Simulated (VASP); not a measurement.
# TiHg in VASP: a series of runs, part 2 of 3

VASP 6.6.1. Earlier steps stand in the parts before.

## (3) Single point, PBEsol (strained)

Input file INCAR:

```
SYSTEM = TiHg
PREC = Accurate ; ENCUT = 520
EDIFF = 1E-7 ; ISMEAR = 0
SIGMA = 0.1 ; LREAL = .FALSE.
LASPH = .TRUE. ; NELM = 100
ALGO = Normal ; ISIF = 2
LWAVE = .FALSE. ; LCHARG = .TRUE.
GGA = PS ; LELF = .TRUE.
LVHAR = .TRUE. ; NBANDS = 19
```

Input file KPOINTS:

```
Automatic mesh
0
G
  14 14 10
  0 0 0
```

Input file POSCAR:

```
TiHg
1.0
    3.0488692500      0.0000000000      0.0000000000
    0.0000000000      3.0488692500      0.0000000000
    0.0000000000      0.0000000000      4.2157732500
Ti Hg
1 1
Direct
    0.5000000000      0.5000000000      0.5000000000
    0.0000000000      0.0000000000      0.0000000000
```

Potentials or basis: VASP PAW PBE potentials, release 64 (Ti_sv, Hg).

On the command line:

```bash
$ cat potpaw_PBE.64/Ti_sv/POTCAR potpaw_PBE.64/Hg/POTCAR > POTCAR
$ mpirun -np 1 vasp_std > vasp.out
```

OUTCAR:

```text
SYSTEM = TiHg
   PREC = Accurate
   ENCUT = 520
   EDIFF = 1E-7
   ISMEAR = 0
   LREAL = .FALSE.
   LASPH = .TRUE.
   NELM = 100
   ISIF = 2
   GGA = PS

 ion  position               nearest neighbor table
   1  0.500  0.500  0.500-   2 3.02   2 3.02   2 3.02   2 3.02   2 3.02   2 3.02   2 3.02   2 3.02

   2  0.000  0.000  0.000-   1 3.02   1 3.02   1 3.02   1 3.02   1 3.02   1 3.02   1 3.02   1 3.02

  LATTYP: Found a simple tetragonal cell.
 ALAT       =     3.0488692500
 C/A-ratio  =     1.3827333691

  Lattice vectors:

 A1 = (   3.0488692500,   0.0000000000,   0.0000000000)
 A2 = (   0.0000000000,   3.0488692500,   0.0000000000)
 A3 = (   0.0000000000,   0.0000000000,   4.2157732500)

Analysis of symmetry for initial positions (statically):
=====================================================================
 Subroutine PRICEL returns:
 Original cell was already a primitive cell.

 Routine SETGRP: Setting up the symmetry group for a
 simple tetragonal supercell.

 Subroutine GETGRP returns: Found 16 space group operations
 (whereof 16 operations were pure point group operations)
 out of a pool of 16 trial point group operations.

The static configuration has the point symmetry D_4h.

Analysis of symmetry for dynamics (positions and initial velocities):
=====================================================================
 Subroutine PRICEL returns:
 Original cell was already a primitive cell.

 Routine SETGRP: Setting up the symmetry group for a
 simple tetragonal supercell.

 Subroutine GETGRP returns: Found 16 space group operations
 (whereof 16 operations were pure point group operations)
 out of a pool of 16 trial point group operations.

The dynamic configuration has the point symmetry D_4h.

 Subroutine INISYM returns: Found 16 space group operations
 (whereof 16 operations are pure point group operations),
 and found     1 'primitive' translations

[... 105 lines left out ...]
   NELECT =      24.0000    total number of electrons
   NUPDOWN=      -1.0000    fix difference up-down
   EMIN   =  10.00;   EMAX   =-10.00  energy-range for DOS
   EFERMI =   0.00;   METHOD = LEGACY
   ISMEAR =     0;   SIGMA  =   0.10  broadening in eV -4-tet -1-fermi 0-gaus
   EFERMI_NEDOS =   21; number of points for ismear=-14 and -15
   IALGO  =     38    algorithm
   IMIX   =      4    mixing-type and parameters
     AMIX     =   0.40;   BMIX     =  1.00
     AMIX_MAG =   1.60;   BMIX_MAG =  1.00
  volume/ion in A,a.u.               =      19.59       132.23
  Fermi-wavevector in a.u.,A,eV,Ry     =   1.390252  2.627196 26.297361  1.932802
  Thomas-Fermi vector in A             =   2.514205
   LORBIT       =      0    0 simple, 1 ext, 2 COOP (PROOUT), +10 PAW based schemes
   GGA     = PS    functional components
   LHFCALC =     F    Hartree Fock is set to
   AEXX    =    0.0000 exact exchange contribution
   IVDW    =     0    specifies the selected vdW correction
   LEPSILON=     F    determine dielectric tensor
   LRPA    =     F    only Hartree local field effects (RPA)
 non-spin polarized calculation
 Gauss-broadening in eV      SIGMA  =   0.10
  energy-cutoff  :      520.00
  volume of cell :       39.19
 maximum number of plane-waves:      1072
 NGX is ok and might be reduce to    24
   NGX = 11   NGY = 11   NGZ = 15

 number of electron      24.0000002 magnetization

 Free energy of the ion-electron system (eV)
  ---------------------------------------------------
  ext. energy  EPLUGINS =         0.00000000
  ---------------------------------------------------
  free energy    TOTEN  =        -9.06368257 eV

  energy without entropy =       -9.04959944  energy(sigma->0) =       -9.05664101

 E-fermi :   5.6072     XC(G=0): -11.5859

 val. band max:        5.6019602495   @ k =   0.2857   0.0000   0.2000
 cond. band min:       5.6161093542   @ k =   0.5000   0.4286   0.0000
 fundamental gap:      0.0141491048
 Fermi energy:         5.6071626781

 k-point     1 :       0.0000    0.0000    0.0000
  band No.  band energies     occupation
      1     -51.3619      2.00000
      2     -27.8567      2.00000
      3     -27.5098      2.00000
      4     -27.5098      2.00000
      5      -3.3731      2.00000
      6      -2.6270      2.00000
[... 505 lines left out ...]
      6      -1.8839      2.00000
[... 11 lines left out ...]
     18      12.1775      0.00000
     19      14.0524      0.00000

 [... further k-points ...]
[... 5 lines left out ...]
  --------------------------------------------------------------------------------------
  -------------------------------------------------------------------------------------
  Total       -2.1337577     -2.1337577     -2.3609129      0.0000000      0.0000000      0.0000000
  in kB      -87.2370231    -87.2370231    -96.5240856      0.0000000      0.0000000      0.0000000
  external PRESSURE =     -90.3327106 kB  Pullay stress =       0.0000000 kB

 VOLUME and BASIS-vectors are now :
 -----------------------------------------------------------------------------
  energy-cutoff  :      520.00
  volume of cell :       39.19
      direct lattice vectors                 reciprocal lattice vectors
     3.048869250  0.000000000  0.000000000     0.327990451  0.000000000  0.000000000
     0.000000000  3.048869250  0.000000000     0.000000000  0.327990451  0.000000000
     0.000000000  0.000000000  4.215773250     0.000000000  0.000000000  0.237204408

 POSITION                                       TOTAL-FORCE (eV/Angst)
 -----------------------------------------------------------------------------------
      1.52443      1.52443      2.10789         0.000000      0.000000      0.000000
      0.00000      0.00000      0.00000         0.000000      0.000000      0.000000
 -----------------------------------------------------------------------------------
    total drift:                                0.000000      0.000000     -0.000000

  FREE ENERGIE OF THE ION-ELECTRON SYSTEM (eV)
  ---------------------------------------------------
  free  energy   TOTEN  =        -9.0636825682 eV

  energy  without entropy=       -9.0495994447  energy(sigma->0) =       -9.05664101
```

OSZICAR:

```text
N       E                     dE             d eps       ncg     rms          rms(c)
DAV:   1     0.235660816531E+03    0.23566E+03   -0.12918E+04  8224   0.144E+03
DAV:   2     0.574169579292E+01   -0.22992E+03   -0.22364E+03  8329   0.397E+02
DAV:   3    -0.998261038592E+01   -0.15724E+02   -0.15505E+02 13633   0.962E+01
DAV:   4    -0.105088990285E+02   -0.52629E+00   -0.52208E+00  9617   0.141E+01
DAV:   5    -0.105217809074E+02   -0.12882E-01   -0.12878E-01  9845   0.202E+00    0.945E+00
DAV:   6    -0.921983830143E+01    0.13019E+01   -0.55513E+00  8779   0.217E+01    0.325E+00
DAV:   7    -0.909705246417E+01    0.12279E+00   -0.90684E-01  9206   0.842E+00    0.344E+00
DAV:   8    -0.906697817079E+01    0.30074E-01   -0.11026E-01  9138   0.284E+00    0.154E+00
DAV:   9    -0.906362454685E+01    0.33536E-02   -0.12347E-02  9330   0.116E+00    0.164E-01
DAV:  10    -0.906369380241E+01   -0.69256E-04   -0.12659E-03 11829   0.287E-01    0.841E-02
DAV:  11    -0.906368312534E+01    0.10677E-04   -0.31868E-04  9228   0.151E-01    0.181E-02
DAV:  12    -0.906368256956E+01    0.55578E-06   -0.34620E-05  9638   0.573E-02    0.838E-03
DAV:  13    -0.906368246890E+01    0.10066E-06   -0.39219E-06  9489   0.179E-02    0.208E-03
DAV:  14    -0.906368256823E+01   -0.99326E-07   -0.30009E-07  7540   0.424E-03
   1 F= -.90636826E+01 E0= -.90566410E+01  d E =-.140831E-01
```

stdout:

```text
POSCAR found type information on POSCAR TiHg
 POSCAR found :  2 types and       2 ions
 scaLAPACK will be used
 -----------------------------------------------------------------------------
|                                                                             |
|                                                                             |
|     You enforced a specific xc type in the INCAR file but a different       |
|     I HOPE YOU KNOW WHAT YOU ARE DOING!                                     |
|                                                                             |
 -----------------------------------------------------------------------------

 LDA part: xc-table for (Slater+PW92), standard interpolation
 POSCAR, INCAR and KPOINTS ok, starting setup
 FFT: planning ... GRIDC
 FFT: planning ... GRID_SOFT
 FFT: planning ... GRID
 WAVECAR not read
 entering main loop
```

It took 90 s on 1 thread of AMD EPYC 9R14 (Zen 4), shared host; peak memory 0.25 GiB.

Results:

```
Free energy            : -9.0637 eV
Pressure               : -9.0 GPa
Band gap on the k mesh : zero (bands 12 and 13 overlap by 0.97 eV)
```

Stress tensor (GPa, compression positive):
```
-8.72  0.00  0.00
 0.00 -8.72  0.00
 0.00  0.00 -9.65
```

Caveat: the cell differs from its parent crystal (strained); the cell stands under tension; the PAW data sets were made with another functional, which shifts forces and pressure a little; spin-orbit coupling is left out, which moves the levels of the heavy elements.

(Part 2 of 3 ends here.)
